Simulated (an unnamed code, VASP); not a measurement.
# CaMn2Bi2: VASP beside the unnamed code, part 2 of 3

Wanted: the spread between two codes on one cell, functional and k mesh. The structure shown comes from an earlier run, which isn't shown and may have moved the atoms alone.

VASP 6.6.1 and the unnamed code.

So far: Set-up; the unnamed code: elastic constants, PBEsol.

## (3) VASP: elastic constants, PBEsol

Level of this step: PBEsol, spin-polarised from an antiferromagnetic start; plane waves and PAW (Ca_sv, Mn_pv, Bi_d) (VASP).

The same cell, functional, mesh and smearing now go to VASP, with its own data sets.

Lines of VASP's logs that name or quote its potential files are left out.

Input file INCAR:

```
SYSTEM = CaMn2Bi2
PREC = Accurate
ENCUT = 500
EDIFF = 1E-08
NELM = 200
ISMEAR = 0
SIGMA = 0.01
LREAL = .FALSE.
ALGO = Normal
GGA = PS
NBANDS = 43
ISPIN = 2
MAGMOM = 0 3.79 -3.79 0 -0
LASPH = .TRUE.
LMAXMIX = 4
LORBIT = 11
LWAVE = .FALSE.
LCHARG = .FALSE.
ISIF = 3
IBRION = 6
NFREE = 2
POTIM = 0.015
NSW = 1
GGA_COMPAT = .FALSE.
KPAR = 2
```

Input file POSCAR:

```
CaMn2Bi2
1.0
    4.4470852211      0.0000000000      0.0000000000
   -2.2235426106      3.8512887743      0.0000000000
    0.0000000000      0.0000000000      7.5966236156
Ca Mn Bi
1 2 2
Direct
    0.0000000000      0.0000000000      0.0000000252
    0.6666666667      0.3333333333      0.6048651308
    0.3333333333      0.6666666667      0.3951348576
    0.6666666667      0.3333333333      0.2521386217
    0.3333333333      0.6666666667      0.7478613646
```

Input file KPOINTS:

```
Automatic mesh
0
Gamma
6 6 2
0 0 0
```

Potentials, in the order of the species: Ca_sv, Mn_pv and Bi_d (PBE family, release 64).

Launch:

```console
$ mpirun -np 2 vasp_std
```

The log of the run:

```text
[banner, memory and clock lines left out]
running    2 mpi-ranks, on    1 nodes
 distrk:  each k-point on    1 cores,    2 groups
 distr:  one band on    1 cores,    1 groups

 POSCAR found type information on POSCAR CaMnBi
 POSCAR found :  3 types and       5 ions
|                                                                             |
|               ----> ADVICE to this user running VASP <----                  |
|                                                                             |
|     You enforced a specific xc type in the INCAR file but a different       |
|     [... a line on the potential file left out ...]
|     I HOPE YOU KNOW WHAT YOU ARE DOING!                                     |
|                                                                             |

 LDA part: xc-table for (Slater+PW92), standard interpolation
 POSCAR, INCAR and KPOINTS ok, starting setup
 FFT: planning ... GRIDC
 FFT: planning ... GRID_SOFT
 FFT: planning ... GRID
 WAVECAR not read
 entering main loop
       N       E                     dE             d eps       ncg     rms          rms(c)
DAV:   1     0.796990644969E+03    0.79699E+03   -0.34846E+04  2424   0.178E+03
DAV:   2     0.426046251888E+02   -0.75439E+03   -0.73382E+03  2408   0.530E+02
DAV:   3    -0.284459196520E+02   -0.71051E+02   -0.68310E+02  2718   0.177E+02
DAV:   4    -0.324508301287E+02   -0.40049E+01   -0.39482E+01  3549   0.402E+01
DAV:   5    -0.327297165093E+02   -0.27889E+00   -0.27787E+00  3914   0.816E+00    0.145E+01
DAV:   6    -0.349255293230E+02   -0.21958E+01   -0.43301E+01  2977   0.444E+01    0.290E+01
DAV:   7    -0.298440001544E+02    0.50815E+01   -0.32303E+01  2814   0.322E+01    0.753E+00
DAV:   8    -0.301766210585E+02   -0.33262E+00   -0.18551E+00  2914   0.573E+00    0.436E+00
DAV:   9    -0.301108993760E+02    0.65722E-01   -0.73935E-01  3049   0.811E+00    0.223E+00
DAV:  10    -0.301397356335E+02   -0.28836E-01   -0.17617E-01  2943   0.263E+00    0.129E+00
DAV:  11    -0.301441396616E+02   -0.44040E-02   -0.20709E-02  2991   0.152E+00    0.295E-01
DAV:  12    -0.301449289978E+02   -0.78934E-03   -0.46393E-03  3353   0.333E-01    0.150E-01
DAV:  13    -0.301449832572E+02   -0.54259E-04   -0.42881E-04  3684   0.159E-01    0.372E-02
DAV:  14    -0.301450011198E+02   -0.17863E-04   -0.89726E-05  3241   0.878E-02    0.233E-02
DAV:  15    -0.301450075094E+02   -0.63896E-05   -0.17081E-05  2906   0.281E-02    0.125E-02
DAV:  16    -0.301450085283E+02   -0.10189E-05   -0.34630E-06  3425   0.180E-02    0.301E-03
DAV:  17    -0.301450082726E+02    0.25575E-06   -0.59442E-07  3421   0.471E-03    0.122E-03
DAV:  18    -0.301450083428E+02   -0.70242E-07   -0.80465E-08  3038   0.246E-03    0.669E-04
DAV:  19    -0.301450083333E+02    0.94715E-08   -0.24248E-08  2434   0.107E-03
   1 F= -.30145008E+02 E0= -.30144812E+02  d E =-.392830E-03  mag=    -0.0000
[...]
2 F= -.30138336E+02 E0= -.30138252E+02  d E =-.168097E-03  mag=    -0.0000
[...]
20 F= -.30144355E+02 E0= -.30144163E+02  d E =-.384244E-03  mag=    -0.0059
[...]
21 F= -.30144173E+02 E0= -.30143960E+02  d E =-.426763E-03  mag=     0.0018
[...]
22 F= -.30144383E+02 E0= -.30144185E+02  d E =-.397272E-03  mag=     0.0004
[...]
23 F= -.30144383E+02 E0= -.30144185E+02  d E =-.397262E-03  mag=     0.0004
[...]
24 F= -.30144151E+02 E0= -.30143975E+02  d E =-.350365E-03  mag=    -0.0156
 Finite differences progress:
  Degree of freedom:  12/ 12
  Displacement:        1/  2
  Total:              23/ 24
 bond charge predicted
       N       E                     dE             d eps       ncg     rms          rms(c)
DAV:   1    -0.301293580202E+02    0.14793E-01   -0.63804E+00  2631   0.859E+00    0.350E-01
DAV:   2    -0.301462665062E+02   -0.16908E-01   -0.17536E-01  3520   0.277E+00    0.660E-01
DAV:   3    -0.301447387684E+02    0.15277E-02   -0.15249E-02  2845   0.956E-01    0.357E-01
DAV:   4    -0.301440807820E+02    0.65799E-03   -0.24488E-03  3027   0.467E-01    0.101E-01
DAV:   5    -0.301440301361E+02    0.50646E-04   -0.25582E-04  3277   0.171E-01    0.555E-02
DAV:   6    -0.301440242257E+02    0.59104E-05   -0.14759E-04  3591   0.977E-02    0.248E-02
DAV:   7    -0.301440225343E+02    0.16913E-05   -0.34779E-05  3033   0.556E-02    0.139E-02
DAV:   8    -0.301440229337E+02   -0.39936E-06   -0.68270E-06  3309   0.180E-02    0.109E-02
DAV:   9    -0.301440225492E+02    0.38453E-06   -0.25915E-06  3135   0.163E-02    0.201E-03
DAV:  10    -0.301440225758E+02   -0.26619E-07   -0.27151E-07  2962   0.274E-03    0.141E-03
DAV:  11    -0.301440225691E+02    0.67303E-08   -0.62527E-08  2571   0.271E-03
  25 F= -.30144023E+02 E0= -.30143820E+02  d E =-.404342E-03  mag=     0.0161
 Finite differences progress:
  Degree of freedom:  12/ 12
  Displacement:        2/  2
  Total:              24/ 24
```

Hardware: 2 MPI ranks of Intel Xeon 6975P-C (Granite Rapids), shared host.

OUTCAR, selected parts (step 3):

```text
ion  position               nearest neighbor table
   1  0.000  0.000  0.000-   4 3.20   4 3.20   4 3.20   5 3.20   5 3.20   5 3.20
   2  0.667  0.333  0.605-   4 2.68   5 2.79   5 2.79   5 2.79   3 3.02   3 3.02   3 3.02
   3  0.333  0.667  0.395-   5 2.68   4 2.79   4 2.79   4 2.79   2 3.02   2 3.02   2 3.02
   4  0.667  0.333  0.252-   2 2.68   3 2.79   3 2.79   3 2.79   1 3.20   1 3.20   1 3.20
   5  0.333  0.667  0.748-   3 2.68   2 2.79   2 2.79   2 2.79   1 3.20   1 3.20   1 3.20

  LATTYP: Found a hexagonal cell.
 ALAT       =     4.4470852211
 C/A-ratio  =     1.7082253292

 Subroutine GETGRP returns: Found 12 space group operations
 (whereof 12 operations were pure point group operations)

The static configuration has the point symmetry D_3d.

 Found     14 irreducible k-points:

   k-points           NKPTS =     14   k-points in BZ     NKDIM =     14   number of bands    NBANDS=     43

   dimension x,y,z NGX =    32 NGY =   32 NGZ =   56
   dimension x,y,z NGXF=    64 NGYF=   64 NGZF=  112

   ENCUT  =  500.0 eV  36.75 Ry    6.06 a.u.   8.11  8.11 13.85*2*pi/ulx,y,z

   NELECT =      66.0000    total number of electrons

 k-points in reciprocal lattice and weights: Automatic mesh
   0.00000000  0.00000000  0.00000000       0.014
   0.16666667  0.00000000  0.00000000       0.083
   0.33333333 -0.00000000  0.00000000       0.083
   0.50000000  0.00000000  0.00000000       0.042
   0.16666667  0.16666667  0.00000000       0.083
   0.33333333  0.16666667  0.00000000       0.167
   0.33333333  0.33333333  0.00000000       0.028
   0.00000000  0.00000000  0.50000000       0.014
   0.16666667  0.00000000  0.50000000       0.083
[...]
0.33333333  0.16666667  0.50000000       0.167
   0.33333333  0.33333333  0.50000000       0.028

 average (electrostatic) potential at core
       1 -44.2377       2 -68.9071       3 -68.8936       4-104.2345       5-104.2409

 E-fermi :   6.0569

 spin component 1
 k-point     1 :       0.0000    0.0000    0.0000
  band No.  band energies     occupation
    ...
     27       2.9411      1.00000
     28       2.9411      1.00000
     29       4.5478      1.00000
     30       4.5478      1.00000
     31       5.3804      1.00000
     32       6.0718      0.01771
     33       6.0718      0.01771
     34       6.7412      0.00000
     35       6.7412      0.00000
     36       7.0037      0.00000
    ...

 k-point     2 :       0.1667    0.0000    0.0000
  band No.  band energies     occupation
    ...
     29       3.8804      1.00000
     30       4.4811      1.00000
     31       4.9254      1.00000
     32       5.2755      1.00000
     33       5.7130      1.00000
     34       6.2961      0.00000
     35       6.7735      0.00000
     36       7.1349      0.00000
     37       7.6734      0.00000
     38       7.8062      0.00000
    ...

 k-point     3 :       0.3333   -0.0000    0.0000
  band No.  band energies     occupation
    ...
     29       3.2431      1.00000
     30       3.8908      1.00000
     31       4.3408      1.00000
     32       4.7646      1.00000
     33       5.0898      1.00000
     34       6.0660      0.09973
     35       6.7722      0.00000
     36       6.8001      0.00000
     37       7.0758      0.00000
     38       7.4679      0.00000
    ...

 k-point     4 :       0.5000    0.0000    0.0000
  band No.  band energies     occupation
    ...
     30       3.4983      1.00000
     31       4.2458      1.00000
     32       4.2626      1.00000
     33       4.8015      1.00000
     34       6.0542      0.64984
     35       6.6448      0.00000
     36       6.7228      0.00000
     37       6.7909      0.00000
     38       7.3541      0.00000
     39       8.1421      0.00000
    ...

 k-point     5 :       0.1667    0.1667    0.0000
  band No.  band energies     occupation
    ...
     29       3.4016      1.00000
     30       3.9239      1.00000
     31       4.2946      1.00000
     32       4.7693      1.00000
     33       5.2114      1.00000
     34       6.2134      0.00000
     35       6.7478      0.00000
     36       6.8775      0.00000
     37       7.2125      0.00000
     38       7.6849      0.00000
    ...

 k-point     6 :       0.3333    0.1667    0.0000
  band No.  band energies     occupation
    ...
     29       3.2605      1.00000
     30       3.5960      1.00000
     31       3.7047      1.00000
     32       4.2637      1.00000
     33       4.6268      1.00000
     34       6.2422      0.00000
     35       6.6830      0.00000
     36       6.7031      0.00000
     37       6.8776      0.00000
     38       7.4062      0.00000
    ...

   2 f  =    5.492440 THz    34.510018 2PiTHz  183.208076 cm-1    22.714896 meV
             X         Y         Z           dx          dy          dz
      0.000000  0.000000  0.000000    -0.000000   -0.000000   -0.000000
      2.223543  1.283763  4.594933    -0.000000   -0.000000    0.673299
     -0.000000  2.567526  3.001691    -0.000000   -0.000000   -0.673299
      2.223543  1.283763  1.915402     0.000000    0.000000   -0.216028
     -0.000000  2.567526  5.681221     0.000000    0.000000    0.216028

   3 f  =    4.994529 THz    31.381553 2PiTHz  166.599564 cm-1    20.655704 meV
             X         Y         Z           dx          dy          dz
      0.000000  0.000000  0.000000     0.212948   -0.396108    0.000000
      2.223543  1.283763  4.594933     0.244752   -0.455266   -0.000000
     -0.000000  2.567526  3.001691     0.244752   -0.455266   -0.000000
      2.223543  1.283763  1.915402    -0.171844    0.319649   -0.000000
     -0.000000  2.567526  5.681221    -0.171844    0.319649   -0.000000

   4 f  =    4.994529 THz    31.381553 2PiTHz  166.599564 cm-1    20.655704 meV
             X         Y         Z           dx          dy          dz
      0.000000  0.000000  0.000000    -0.396108   -0.212948    0.000000
      2.223543  1.283763  4.594933    -0.455266   -0.244752   -0.000000
     -0.000000  2.567526  3.001691    -0.455266   -0.244752    0.000000
      2.223543  1.283763  1.915402     0.319649    0.171844    0.000000
     -0.000000  2.567526  5.681221     0.319649    0.171844   -0.000000

   5 f  =    4.595449 THz    28.874056 2PiTHz  153.287669 cm-1    19.005240 meV
             X         Y         Z           dx          dy          dz
      0.000000  0.000000  0.000000    -0.000000    0.000000   -0.000000
      2.223543  1.283763  4.594933     0.293442   -0.545827    0.000000
     -0.000000  2.567526  3.001691    -0.293442    0.545827   -0.000000
      2.223543  1.283763  1.915402     0.161250   -0.299939   -0.000000
     -0.000000  2.567526  5.681221    -0.161250    0.299939   -0.000000

   6 f  =    4.595449 THz    28.874056 2PiTHz  153.287669 cm-1    19.005240 meV
             X         Y         Z           dx          dy          dz
      0.000000  0.000000  0.000000    -0.000000   -0.000000    0.000000
      2.223543  1.283763  4.594933     0.545827    0.293442   -0.000000
     -0.000000  2.567526  3.001691    -0.545827   -0.293442   -0.000000
      2.223543  1.283763  1.915402     0.299939    0.161250   -0.000000
     -0.000000  2.567526  5.681221    -0.299939   -0.161250    0.000000

   7 f  =    4.169464 THz    26.197513 2PiTHz  139.078339 cm-1    17.243509 meV
             X         Y         Z           dx          dy          dz
      0.000000  0.000000  0.000000    -0.000000    0.000000   -0.965963
      2.223543  1.283763  4.594933     0.000000   -0.000000    0.071144
     -0.000000  2.567526  3.001691     0.000000   -0.000000    0.071144
      2.223543  1.283763  1.915402    -0.000000    0.000000    0.168511
     -0.000000  2.567526  5.681221     0.000000   -0.000000    0.168511

   8 f  =    4.146216 THz    26.051443 2PiTHz  138.302874 cm-1    17.147363 meV
             X         Y         Z           dx          dy          dz
      0.000000  0.000000  0.000000    -0.403683    0.750882    0.000000
      2.223543  1.283763  4.594933     0.175013   -0.325538   -0.000000
     -0.000000  2.567526  3.001691     0.175013   -0.325538   -0.000000
      2.223543  1.283763  1.915402    -0.000856    0.001591   -0.000000
     -0.000000  2.567526  5.681221    -0.000856    0.001591   -0.000000

   9 f  =    4.146216 THz    26.051443 2PiTHz  138.302874 cm-1    17.147363 meV
             X         Y         Z           dx          dy          dz
      0.000000  0.000000  0.000000    -0.750882   -0.403683   -0.000000
      2.223543  1.283763  4.594933     0.325538    0.175013    0.000000
     -0.000000  2.567526  3.001691     0.325538    0.175013    0.000000
      2.223543  1.283763  1.915402    -0.001591   -0.000856    0.000000
     -0.000000  2.567526  5.681221    -0.001591   -0.000856    0.000000

  10 f  =    2.842870 THz    17.862281 2PiTHz   94.827945 cm-1    11.757162 meV
             X         Y         Z           dx          dy          dz
      0.000000  0.000000  0.000000     0.000000   -0.000000    0.000000
      2.223543  1.283763  4.594933     0.000000    0.000000    0.216028
     -0.000000  2.567526  3.001691    -0.000000   -0.000000   -0.216028
      2.223543  1.283763  1.915402    -0.000000   -0.000000    0.673299
     -0.000000  2.567526  5.681221     0.000000    0.000000   -0.673299

  11 f  =    1.392286 THz     8.747991 2PiTHz   46.441663 cm-1     5.758030 meV
             X         Y         Z           dx          dy          dz
      0.000000  0.000000  0.000000    -0.000000    0.000000    0.000000
      2.223543  1.283763  4.594933     0.161285   -0.299920    0.000000
     -0.000000  2.567526  3.001691    -0.161285    0.299920    0.000000
      2.223543  1.283763  1.915402    -0.293505    0.545793    0.000000
     -0.000000  2.567526  5.681221     0.293505   -0.545793    0.000000

  12 f  =    1.392286 THz     8.747991 2PiTHz   46.441663 cm-1     5.758030 meV
             X         Y         Z           dx          dy          dz
      0.000000  0.000000  0.000000     0.000000   -0.000000   -0.000000
      2.223543  1.283763  4.594933    -0.299920   -0.161285    0.000000
     -0.000000  2.567526  3.001691     0.299920    0.161285   -0.000000
      2.223543  1.283763  1.915402     0.545793    0.293505   -0.000000
     -0.000000  2.567526  5.681221    -0.545793   -0.293505   -0.000000

  13 f/i=    0.006246 THz     0.039243 2PiTHz    0.208335 cm-1     0.025830 meV
             X         Y         Z           dx          dy          dz
      0.000000  0.000000  0.000000     0.223757   -0.144570    0.000000
      2.223543  1.283763  4.594933     0.260550   -0.168341    0.000000
     -0.000000  2.567526  3.001691     0.260550   -0.168341    0.000000
      2.223543  1.283763  1.915402     0.509732   -0.329339    0.000000
     -0.000000  2.567526  5.681221     0.509732   -0.329339    0.000000

  14 f/i=    0.006246 THz     0.039243 2PiTHz    0.208335 cm-1     0.025830 meV
             X         Y         Z           dx          dy          dz
      0.000000  0.000000  0.000000    -0.144570   -0.223757    0.000000
      2.223543  1.283763  4.594933    -0.168341   -0.260550    0.000000
     -0.000000  2.567526  3.001691    -0.168341   -0.260550    0.000000
      2.223543  1.283763  1.915402    -0.329339   -0.509732    0.000000
     -0.000000  2.567526  5.681221    -0.329339   -0.509732    0.000000

  15 f/i=    0.033861 THz     0.212756 2PiTHz    1.129485 cm-1     0.140038 meV
             X         Y         Z           dx          dy          dz
      0.000000  0.000000  0.000000     0.000000   -0.000000   -0.257993
      2.223543  1.283763  4.594933     0.000000   -0.000000   -0.312365
     -0.000000  2.567526  3.001691     0.000000   -0.000000   -0.312365
      2.223543  1.283763  1.915402     0.000000   -0.000000   -0.607576
     -0.000000  2.567526  5.681221     0.000000   -0.000000   -0.607576

 ELASTIC MODULI CONTR FROM IONIC RELAXATION (kBar)
 Direction    XX          YY          ZZ          XY          YZ          ZX
 --------------------------------------------------------------------------------
 XX        -199.5915     33.8495    137.5053      0.0000    -95.3576      0.0000
 YY          33.8495   -199.5915    137.5053      0.0000     95.3576     -0.0000
 ZZ         137.5053    137.5053   -502.7952     -0.0000      0.0000     -0.0000
 XY           0.0000      0.0000     -0.0000   -116.7205     -0.0000    -95.3574
 YZ         -95.3576     95.3576      0.0000     -0.0000    -80.7773      0.0000
 ZX           0.0000     -0.0000     -0.0000    -95.3574      0.0000    -80.7772
 --------------------------------------------------------------------------------

 TOTAL ELASTIC MODULI (kBar)
 Direction    XX          YY          ZZ          XY          YZ          ZX
 --------------------------------------------------------------------------------
 XX         628.5221    248.5779    328.7833     -0.0000     95.9353     -0.0000
 YY         248.5779    628.5221    328.7833     -0.0000    -95.9353      0.0000
 ZZ         328.7833    328.7833    719.0123     -0.0000      0.0000     -0.0000
 XY          -0.0000     -0.0000     -0.0000    189.9721      0.0000     95.9354
 YZ          95.9353    -95.9353      0.0000      0.0000    210.3463     -0.0000
 ZX          -0.0000      0.0000     -0.0000     95.9354     -0.0000    210.3465
 --------------------------------------------------------------------------------

 total charge
# of ion       s       p       d       tot
------------------------------------------
    1        2.037   5.839   0.264   8.141
    2        0.276   6.202   4.976  11.454
    3        0.276   6.202   4.976  11.454
    4        1.423   1.745   9.899  13.067
    5        1.423   1.745   9.899  13.067
--------------------------------------------------
tot          5.435  21.735  30.014  57.183

 magnetization (x)
# of ion       s       p       d       tot
------------------------------------------
    1        0.000   0.000   0.000   0.000
    2        0.048   0.049   3.714   3.811
    3       -0.048  -0.049  -3.714  -3.811
    4       -0.003   0.018  -0.008   0.007
    5        0.003  -0.018   0.008  -0.007
--------------------------------------------------
tot          0.000   0.000  -0.000  -0.000

[... 1 further part left out ...]
```

CONTCAR:

```
CaMn2Bi2
   1.00000000000000
     4.4470852211000000    0.0000000000000000    0.0000000000000000
    -2.2235426106000000    3.8512887742999999    0.0000000000000000
     0.0000000000000000    0.0000000000000000    7.5966236156000004
  Ca              Mn              Bi
     1     2     2
Direct
     0.0000000000000000    0.0000000000000000    0.0000000252000021
     0.6666666667000030    0.3333333332999970    0.6048651308000004
     0.3333333332999970    0.6666666667000030    0.3951348575999987
     0.6666666667000030    0.3333333332999971    0.2501640602686284
     0.3333333332999970    0.6666666667000030    0.7478613645999985
```

The k-mesh is coarse for a metal.

Levels, forces or a CONTCAR printed for this step are those of its last displaced cell, not of the structure at rest.

(Part 2 of 3 ends here.)

[Lines on the potential files, build, host, timing and source positions are cut from VASP's logs without a mark.]

[Logs are printed without paths, hosts, clocks, repeated set-up lines and the standing remarks that a program may print on its own settings, such as how far it seeks lower states.]

[Hosts, paths, dates, database ids (printed as entryN), source tags and the programs' standing remarks are cut or masked in the printed files.]

[VASP runs that did not converge can be left out without a line of their own.]
